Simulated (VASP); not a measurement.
# CaSiAu (P-6m2) in VASP: a series of runs, part 2 of 2

VASP 6.6.1. Earlier steps stand in the parts before.

**4. Single point, PBEsol**

This run uses another cell than the first one, of 20.57 Å³/atom.

INCAR reads:

```
  PREC = Accurate
  ENCUT = 500
  EDIFF = 1E-6
  ISMEAR = -1
  SIGMA = 0.1
  LREAL = False
  LASPH = True
  NELM = 120
  ALGO = Normal
  ISIF = 2
  LWAVE = False
  LCHARG = True
  GGA = PS
  LELF = True
  LVHAR = True
  NBANDS = 20
  GGA_COMPAT = False
```

KPOINTS reads:

```
regular mesh
0
Gamma
  7 7 7
```

POSCAR reads:

```
CaSiAu
1.0
    4.3201072298      0.0000000000      0.0000000000
   -2.1600536149      3.7413226081      0.0000000000
    0.0000000000      0.0000000000      3.8176802880
Ca Si Au
1 1 1
Direct
    0.3333333333      0.6666666667      0.0000000000
    0.0000000000      0.0000000000      0.5000000000
    0.6666666667      0.3333333333      0.5000000000
```

Potentials or basis: VASP PAW PBE potentials, release 64 (Ca_sv, Si, Au).

Started as:

```sh
> cat potpaw_PBE.64/Ca_sv/POTCAR potpaw_PBE.64/Si/POTCAR potpaw_PBE.64/Au/POTCAR > POTCAR
> mpirun -np 1 vasp_std > vasp.out
```

OUTCAR:

```text
PREC = Accurate
   ENCUT = 500
   EDIFF = 1E-6
   ISMEAR = -1
   LREAL = False
   LASPH = True
   NELM = 120
   ISIF = 2
   GGA = PS

 ion  position               nearest neighbor table
   1  0.333  0.667  0.000-   2 3.14   2 3.14   3 3.14   3 3.14   3 3.14   3 3.14   2 3.14   2 3.14
                             2 3.14   2 3.14   3 3.14   3 3.14
   2  0.000  0.000  0.500-   3 2.49   3 2.49   3 2.49   1 3.14   1 3.14   1 3.14   1 3.14   1 3.14
                             1 3.14
   3  0.667  0.333  0.500-   2 2.49   2 2.49   2 2.49   1 3.14   1 3.14   1 3.14   1 3.14   1 3.14
                             1 3.14

  LATTYP: Found a hexagonal cell.
 ALAT       =     4.3201072298
 C/A-ratio  =     0.8837003539

  Lattice vectors:

 A1 = (   4.3201072298,   0.0000000000,   0.0000000000)
 A2 = (  -2.1600536149,   3.7413226081,   0.0000000000)
 A3 = (   0.0000000000,   0.0000000000,   3.8176802880)

Analysis of symmetry for initial positions (statically):
=====================================================================
 Subroutine PRICEL returns:
 Original cell was already a primitive cell.
[... 165 lines left out ...]
  ---------------------------------------------------
  ext. energy  EPLUGINS =         0.00000000
  ---------------------------------------------------
  free energy    TOTEN  =       -13.88851905 eV

  energy without entropy =      -13.85089433  energy(sigma->0) =      -13.86970669

 E-fermi :   6.1614     XC(G=0): -10.5862

 val. band max:        6.1228817584   @ k =   0.2857  -0.0000   0.1429
 cond. band min:       6.2644417256   @ k =   0.4286   0.1429   0.4286
 fundamental gap:      0.1415599672
 Fermi energy:         6.1614067155

 k-point     1 :       0.0000    0.0000    0.0000
  band No.  band energies     occupation
      1     -34.2101      2.00000
      2     -15.3354      2.00000
      3     -15.3354      2.00000
      4     -15.2914      2.00000
      5      -3.7423      2.00000
      6       0.2472      2.00000
[... 541 lines left out ...]
     19      11.7125      0.00000
     20      12.8509      0.00000

 [... further k-points ...]
[... 5 lines left out ...]
  --------------------------------------------------------------------------------------
  -------------------------------------------------------------------------------------
  Total        0.0152112      0.0152112      0.0221628      0.0000000     -0.0000000     -0.0000000
  in kB        0.3949616      0.3949616      0.5754618      0.0000000     -0.0000000     -0.0000000
  external PRESSURE =       0.4551283 kB  Pullay stress =       0.0000000 kB

 VOLUME and BASIS-vectors are now :
 -----------------------------------------------------------------------------
  energy-cutoff  :      500.00
  volume of cell :       61.70
      direct lattice vectors                 reciprocal lattice vectors
     4.320107230  0.000000000  0.000000000     0.231475736  0.133642578  0.000000000
    -2.160053615  3.741322608  0.000000000     0.000000000  0.267285157  0.000000000
     0.000000000  0.000000000  3.817680288     0.000000000  0.000000000  0.261939168

 POSITION                                       TOTAL-FORCE (eV/Angst)
 -----------------------------------------------------------------------------------
     -0.00000      2.49422      0.00000         0.000000      0.000000      0.000000
      0.00000      0.00000      1.90884        -0.000000      0.000000      0.000000
      2.16005      1.24711      1.90884         0.000000      0.000000      0.000000
 -----------------------------------------------------------------------------------
    total drift:                                0.000000     -0.000000     -0.000000

  FREE ENERGIE OF THE ION-ELECTRON SYSTEM (eV)
  ---------------------------------------------------
  free  energy   TOTEN  =       -13.8885190504 eV

  energy  without entropy=      -13.8508943289  energy(sigma->0) =      -13.86970669
```

stdout:

```text
POSCAR found type information on POSCAR CaSiAu
 POSCAR found :  3 types and       3 ions
 scaLAPACK will be used
 -----------------------------------------------------------------------------
|                                                                             |
|                                                                             |
|     You enforced a specific xc type in the INCAR file but a different       |
|     I HOPE YOU KNOW WHAT YOU ARE DOING!                                     |
|                                                                             |
 -----------------------------------------------------------------------------

 LDA part: xc-table for (Slater+PW92), standard interpolation
 POSCAR, INCAR and KPOINTS ok, starting setup
 FFT: planning ... GRIDC
 FFT: planning ... GRID_SOFT
 FFT: planning ... GRID
 WAVECAR not read
 entering main loop
```

Wall time 45 s (1 thread of Intel Xeon 8259CL, shared host); peak memory 0.2 GiB.

Results:

* Free energy: -13.8885 eV
* Pressure: 0.0 GPa
* Band gap on the k mesh: zero (an odd number of electrons rules out a gap without spin polarisation)

Caveat: the PAW data sets were made with another functional, which shifts forces and pressure a little; spin-orbit coupling is left out, which moves the levels of the heavy elements.

**5. Summary**

```tsv
level	cell	gap on the mesh (eV)	pressure (GPa)
PBEsol+D3(BJ)	a = 4.366, b = 4.366, c = 3.433 Å, angles 90.0, 90.0, 120.0°, 3 atoms	none	0.1
BLYP+D3(BJ)	a = 4.411, b = 4.411, c = 3.489 Å, angles 90.0, 90.0, 120.0°, 3 atoms	none	0.4
PBEsol	a = 4.320, b = 4.320, c = 3.818 Å, angles 90.0, 90.0, 120.0°, 3 atoms	none	0.0
```

Alike in all rows: task single point; potentials or basis VASP PAW PBE potentials, release 64 (Ca_sv, Si, Au); no spin polarisation; k mesh 7 × 7 × 7; cutoff (eV) 500; smearing fermi-dirac 0.1 eV.

Caveats: the PAW data sets were made with another functional, which shifts forces and pressure a little; spin-orbit coupling is left out, which moves the levels of the heavy elements; the dispersion term is far too large for a dense solid, which distorts pressure and volume (at least some runs).

Total energies depend on the potentials used, so only differences within one code and one set of settings carry meaning.

The gap in the log of VASP goes by the Fermi energy; the results here count the filled bands.